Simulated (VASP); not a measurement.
# Li3Mg (Pm-3m) in VASP: settings compared

Aim: see how the results for Li3Mg move with the level of theory and the settings. Levels: BLYP, PBEsol, r2SCAN. Tasks: single point.

Program: VASP 6.6.1. These are calculated values, not measurements. Logs are shortened: lines on timing, memory, paths and dates and some standing lists are left out, and cuts for length are marked.

**1. Starting point**

It takes space group Pm-3m (No. 221, cubic). Conventional cell: a = 4.303 Å, b = 4.303 Å, c = 4.303 Å, α = 90.00°, β = 90.00°, γ = 90.00°. Li (site symmetry 4/mmm) has 8 Li at 3.04 Å and 4 Mg at 3.04 Å as nearest neighbours. Around Mg (site symmetry m-3m) lie 12 Li at 3.04 Å.

The cell comes from a database or a generator and needn't be the stable form of this composition.

**2. Single point, BLYP**

The input, INCAR:

```
PREC = Accurate ; ENCUT = 520
EDIFF = 1E-7 ; ISMEAR = -1
SIGMA = 0.15 ; LREAL = F
LASPH = T ; NELM = 80
ALGO = Normal ; ISIF = 2
LWAVE = F ; LCHARG = F
GGA = B5 ; ALDAX = 1.0
AGGAX = 1.0 ; AGGAC = 1.0
ALDAC = 0.0 ; NBANDS = 14
```

The input, KPOINTS:

```
Automatic mesh
0
Gamma
  7 7 7
```

The input, POSCAR:

```
Li3Mg
1.0
    4.3034419600      0.0000000000      0.0000000000
    0.0000000000      4.3034419600      0.0000000000
    0.0000000000      0.0000000000      4.3034419600
Li Mg
3 1
Direct
    0.5000000000      0.5000000000      0.0000000000
    0.5000000000      0.0000000000      0.5000000000
    0.0000000000      0.5000000000      0.5000000000
    0.0000000000      0.0000000000      0.0000000000
```

Potentials or basis: VASP PAW PBE potentials, release 64 (Li_sv, Mg).

The run is started by

```
$ cat potpaw_PBE.64/Li_sv/POTCAR potpaw_PBE.64/Mg/POTCAR > POTCAR
$ mpirun -np 1 vasp_std > vasp.out
```

OUTCAR:

```text
PREC = Accurate
   ENCUT = 520
   EDIFF = 1E-7
   ISMEAR = -1
   LREAL = F
   LASPH = T
   NELM = 80
   ISIF = 2
   GGA = B5

 ion  position               nearest neighbor table
   1  0.500  0.500  0.000-   4 3.04   4 3.04   4 3.04   4 3.04
   2  0.500  0.000  0.500-   4 3.04   4 3.04   4 3.04   4 3.04
   3  0.000  0.500  0.500-   4 3.04   4 3.04   4 3.04   4 3.04
   4  0.000  0.000  0.000-   1 3.04   2 3.04   3 3.04   2 3.04   3 3.04   1 3.04   3 3.04   3 3.04
                             1 3.04   2 3.04   2 3.04   1 3.04

  LATTYP: Found a simple cubic cell.
 ALAT       =     4.3034419600

  Lattice vectors:

 A1 = (   4.3034419600,   0.0000000000,   0.0000000000)
 A2 = (   0.0000000000,   4.3034419600,   0.0000000000)
 A3 = (   0.0000000000,   0.0000000000,   4.3034419600)

Analysis of symmetry for initial positions (statically):
=====================================================================
 Subroutine PRICEL returns:
 Original cell was already a primitive cell.

 Routine SETGRP: Setting up the symmetry group for a
 simple cubic supercell.

 Subroutine GETGRP returns: Found 48 space group operations
 (whereof 48 operations were pure point group operations)
 out of a pool of 48 trial point group operations.

The static configuration has the point symmetry O_h .

Analysis of symmetry for dynamics (positions and initial velocities):
=====================================================================
 Subroutine PRICEL returns:
 Original cell was already a primitive cell.

 Routine SETGRP: Setting up the symmetry group for a
 simple cubic supercell.

 Subroutine GETGRP returns: Found 48 space group operations
 (whereof 48 operations were pure point group operations)
 out of a pool of 48 trial point group operations.

The dynamic configuration has the point symmetry O_h .

 Subroutine INISYM returns: Found 48 space group operations
 (whereof 48 operations are pure point group operations),
 and found     1 'primitive' translations

----------------------------------------------------------------------------------------

                                     Primitive cell

  volume of cell :      79.6981

  direct lattice vectors                    reciprocal lattice vectors
     4.303441960  0.000000000  0.000000000     0.232372136  0.000000000  0.000000000
     0.000000000  4.303441960  0.000000000     0.000000000  0.232372136  0.000000000
     0.000000000  0.000000000  4.303441960     0.000000000  0.000000000  0.232372136

  length of vectors
     4.303441960  4.303441960  4.303441960     0.232372136  0.232372136  0.232372136

  position of ions in fractional coordinates (direct lattice)
     0.500000000  0.500000000  0.000000000
     0.500000000  0.000000000  0.500000000
     0.000000000  0.500000000  0.500000000
     0.000000000  0.000000000  0.000000000

  ion indices of the primitive-cell ions
   primitive index   ion index
                 1           1
                 2           2
                 3           3
                 4           4

----------------------------------------------------------------------------------------

 KPOINTS: Automatic mesh

Automatic generation of k-mesh.
 Grid dimensions read from file:
 generate k-points for:    7    7    7

 Generating k-lattice:

  Cartesian coordinates                     Fractional coordinates (reciprocal lattice)
     0.033196019  0.000000000  0.000000000     0.142857143  0.000000000  0.000000000
     0.000000000  0.033196019  0.000000000     0.000000000  0.142857143  0.000000000
     0.000000000  0.000000000  0.033196019     0.000000000  0.000000000  0.142857143

  Length of vectors
     0.033196019  0.033196019  0.033196019

  Shift w.r.t. Gamma in fractional coordinates (k-lattice)
     0.000000000  0.000000000  0.000000000

 Subroutine IBZKPT returns following result:
 ===========================================

 Found     20 irreducible k-points:

 Following reciprocal coordinates:
            Coordinates               Weight
  0.000000  0.000000  0.000000      1.000000
  0.142857  0.000000  0.000000      6.000000
  0.285714  0.000000  0.000000      6.000000
  0.428571  0.000000  0.000000      6.000000
  0.142857  0.142857  0.000000     12.000000
  0.285714  0.142857  0.000000     24.000000
[... 12 lines left out ...]
  0.428571  0.428571  0.285714     24.000000
  0.428571  0.428571  0.428571      8.000000
   k-points           NKPTS =     20   k-points in BZ     NKDIM =     20   number of bands    NBANDS=     14
   number of dos      NEDOS =    301   number of ions     NIONS =      4
   total plane-waves  NPLWV =  32768
   dimension x,y,z NGX =    32 NGY =   32 NGZ =   32
   dimension x,y,z NGXF=    64 NGYF=   64 NGZF=   64
   ions per type =               3   1
   NGX,Y,Z   is equivalent  to a cutoff of  12.36, 12.36, 12.36 a.u.
   NGXF,Y,Z  is equivalent  to a cutoff of  24.72, 24.72, 24.72 a.u.
 SYSTEM =  unknown system
   PREC   = accura    normal or accurate (medium, high low for compatibility)
   ISTART =      0    job   : 0-new  1-cont  2-samecut
   ICHARG =      2    charge: 1-file 2-atom 10-const
   ISPIN  =      1    spin polarized calculation?
   LNONCOLLINEAR =      F non collinear calculations
   LSORBIT =      F    spin-orbit coupling
   LASPH  =      T    aspherical Exc in radial PAW
   ENCUT  =  520.0 eV  38.22 Ry    6.18 a.u.   8.00  8.00  8.00*2*pi/ulx,y,z
   NELM   =     80;   NELMIN=  2; NELMDL= -5     # of ELM steps
   EDIFF  = 0.1E-06   stopping-criterion for ELM
   LREAL  =      F    real-space projection
   EDIFFG = 0.1E-05   stopping-criterion for IOM
   NSW    =      0    number of steps for IOM
   IBRION =     -1    ionic relax: 0-MD 1-quasi-New 2-CG
   NFREE  =      0    steps in history (QN), initial steepest desc. (CG)
   ISIF   =      2    stress and relaxation
   ISYM   =      2    0-nonsym 1-usesym 2-fastsym
   POTIM  = 0.5000    time-step for ionic-motion
   TEBEG  =    0.0;   TEEND  =   0.0 temperature during run
   PSTRESS=    0.0 pullay stress
   NELECT =      11.0000    total number of electrons
   NUPDOWN=      -1.0000    fix difference up-down
   EMIN   =  10.00;   EMAX   =-10.00  energy-range for DOS
   EFERMI =   0.00;   METHOD = LEGACY
   ISMEAR =    -1;   SIGMA  =   0.15  broadening in eV -4-tet -1-fermi 0-gaus
   EFERMI_NEDOS =   21; number of points for ismear=-14 and -15
   IALGO  =     38    algorithm
   IMIX   =      4    mixing-type and parameters
     AMIX     =   0.40;   BMIX     =  1.00
     AMIX_MAG =   1.60;   BMIX_MAG =  1.00
  volume/ion in A,a.u.               =      19.92       134.46
  Fermi-wavevector in a.u.,A,eV,Ry     =   0.846038  1.598780  9.738778  0.715780
  Thomas-Fermi vector in A             =   1.961321
   LORBIT       =      0    0 simple, 1 ext, 2 COOP (PROOUT), +10 PAW based schemes
   GGA     = B5    functional components
   LHFCALC =     F    Hartree Fock is set to
   AEXX    =    0.0000 exact exchange contribution
   IVDW    =     0    specifies the selected vdW correction
   LEPSILON=     F    determine dielectric tensor
   LRPA    =     F    only Hartree local field effects (RPA)
 non-spin polarized calculation
  energy-cutoff  :      520.00
  volume of cell :       79.70
 maximum number of plane-waves:      2170
   NGX = 17   NGY = 17   NGZ = 17

 number of electron      10.9999981 magnetization

 Free energy of the ion-electron system (eV)
  ---------------------------------------------------
  ext. energy  EPLUGINS =         0.00000000
  ---------------------------------------------------
  free energy    TOTEN  =        -5.72421969 eV

  energy without entropy =       -5.57959818  energy(sigma->0) =       -5.65190894

 E-fermi :   1.7120     XC(G=0):  -7.1694

 val. band max:        1.7071534138   @ k =   0.4286   0.2857   0.0000
 cond. band min:       1.7123410383   @ k =   0.4286   0.4286   0.2857
 fundamental gap:      0.0051876244
 Fermi energy:         1.7120239021

 k-point     1 :       0.0000    0.0000    0.0000
  band No.  band energies     occupation
      1     -45.4033      2.00000
      2     -45.3849      2.00000
      3     -45.3849      2.00000
      4      -3.0362      2.00000
      5       2.8433      0.00106
      6       2.8433      0.00106
      7       2.8433      0.00106
      8       5.2704      0.00000
      9       5.6101      0.00000
     10       5.6101      0.00000
     11       9.8398      0.00000
     12       9.8398      0.00000
     13       9.8398      0.00000
     14      10.2371      0.00000

 k-point     2 :       0.1429    0.0000    0.0000
  band No.  band energies     occupation
      1     -45.4025      2.00000
      2     -45.3857      2.00000
      3     -45.3849      2.00000
      4      -2.9079      2.00000
      5       1.9180      0.40418
      6       3.0013      0.00037
      7       3.0013      0.00037
      8       5.4630      0.00000
      9       5.5442      0.00000
     10       6.7253      0.00000
     11       8.4693      0.00000
     12       8.4693      0.00000
     13       9.8628      0.00000
     14       9.9187      0.00000

 k-point     3 :       0.2857    0.0000    0.0000
  band No.  band energies     occupation
      1     -45.4003      2.00000
      2     -45.3879      2.00000
      3     -45.3849      2.00000
      4      -2.5353      2.00000
      5       0.5772      1.99896
      6       3.4748      0.00002
      7       3.4748      0.00002
      8       5.4061      0.00000
      9       5.6760      0.00000
     10       6.7777      0.00000
     11       6.7777      0.00000
     12       8.8743      0.00000
     13       9.2426      0.00000
     14      10.0839      0.00000

 k-point     4 :       0.4286    0.0000    0.0000
  band No.  band energies     occupation
      1     -45.3977      2.00000
      2     -45.3904      2.00000
      3     -45.3848      2.00000
      4      -2.0168      2.00000
      5      -0.4620      2.00000
      6       4.2622      0.00000
      7       4.2622      0.00000
      8       5.3034      0.00000
      9       5.3692      0.00000
     10       5.3692      0.00000
     11       5.8851      0.00000
     12       8.5626      0.00000
     13      10.2045      0.00000
     14      11.3621      0.00000

 k-point     5 :       0.1429    0.1429    0.0000
  band No.  band energies     occupation
      1     -45.4017      2.00000
      2     -45.3860      2.00000
      3     -45.3853      2.00000
      4      -2.7789      2.00000
      5       1.9814      0.28472
      6       2.1336      0.11353
      7       3.1591      0.00013
      8       5.3881      0.00000
      9       6.6983      0.00000
     10       6.7435      0.00000
     11       7.7297      0.00000
[... 208 lines left out ...]
 k-point    18 :       0.4286    0.2857    0.2857
  band No.  band energies     occupation
      1     -45.3938      2.00000
      2     -45.3904      2.00000
      3     -45.3885      2.00000
      4      -0.9397      2.00000
      5       0.4666      1.99950
      6       1.7928      0.73701
      7       2.0165      0.23226
      8       3.6027      0.00001
      9       4.5324      0.00000
     10       5.7764      0.00000
     11       6.8610      0.00000
     12      10.5420      0.00000
     13      10.9309      0.00000
     14      11.7941      0.00000

 k-point    19 :       0.4286    0.4286    0.2857
  band No.  band energies     occupation
      1     -45.3923      2.00000
      2     -45.3906      2.00000
      3     -45.3898      2.00000
      4      -0.3486      2.00000
      5       0.9391      1.98850
      6       0.9794      1.98498
      7       1.7123      0.99894
      8       3.3694      0.00003
      9       4.7235      0.00000
     10       4.9710      0.00000
     11       5.7628      0.00000
     12      11.5086      0.00000
     13      12.2897      0.00000
     14      12.3020      0.00000

 k-point    20 :       0.4286    0.4286    0.4286
  band No.  band energies     occupation
      1     -45.3915      2.00000
      2     -45.3906      2.00000
      3     -45.3906      2.00000
      4       0.3071      1.99983
      5       1.1734      1.94634
      6       1.1734      1.94634
      7       1.5819      1.40844
      8       2.3998      0.02019
      9       4.3350      0.00000
     10       4.3350      0.00000
     11       4.8122      0.00000
     12      13.4378      0.00000
     13      13.4379      0.00000
     14      13.5125      0.00000

------------------------ aborting loop because EDIFF is reached ----------------------------------------

  FORCE on cell =-STRESS in cart. coord.  units (eV):
  Direction    XX          YY          ZZ          XY          YZ          ZX
  --------------------------------------------------------------------------------------
  -------------------------------------------------------------------------------------
  Total        0.2059018      0.2059018      0.2059018      0.0000000      0.0000000     -0.0000000
  in kB        4.1392608      4.1392608      4.1392608      0.0000000      0.0000000     -0.0000000
  external PRESSURE =       4.1392608 kB  Pullay stress =       0.0000000 kB

 VOLUME and BASIS-vectors are now :
 -----------------------------------------------------------------------------
  energy-cutoff  :      520.00
  volume of cell :       79.70
      direct lattice vectors                 reciprocal lattice vectors
     4.303441960  0.000000000  0.000000000     0.232372136  0.000000000  0.000000000
     0.000000000  4.303441960  0.000000000     0.000000000  0.232372136  0.000000000
     0.000000000  0.000000000  4.303441960     0.000000000  0.000000000  0.232372136

 POSITION                                       TOTAL-FORCE (eV/Angst)
 -----------------------------------------------------------------------------------
      2.15172      2.15172      0.00000         0.000000      0.000000      0.000000
      2.15172      0.00000      2.15172         0.000000      0.000000      0.000000
      0.00000      2.15172      2.15172         0.000000      0.000000      0.000000
      0.00000      0.00000      0.00000         0.000000      0.000000      0.000000
 -----------------------------------------------------------------------------------
    total drift:                                0.000000     -0.000000     -0.000000

  FREE ENERGIE OF THE ION-ELECTRON SYSTEM (eV)
  ---------------------------------------------------
  free  energy   TOTEN  =        -5.7242196930 eV

  energy  without entropy=       -5.5795981795  energy(sigma->0) =       -5.65190894
```

Wall time 14 s (1 thread of Intel Xeon 6975P-C (Granite Rapids), shared host); peak memory 0.17 GiB.

What came out:

- Free energy: -5.7242 eV
- Band gap on the k mesh: none (metal or under the smearing width)

Levels at points of the mesh, in eV from the Fermi level:
| k point | band 3 | band 4 | band 5 | band 6 | band 7 | band 8 |
| --- | --- | --- | --- | --- | --- | --- |
| (0.00, 0.00, 0.00) | -47.10 | -4.75 | 1.13 | 1.13 | 1.13 | 3.56 |

Caveat: the cutoff is under 1.25 times the usual one of these potentials, so pressure, stress and relaxed cells hold a basis-set (Pulay) error; the PAW data sets were made with another functional, which shifts forces and pressure a little.

[end of part 1 of 2]
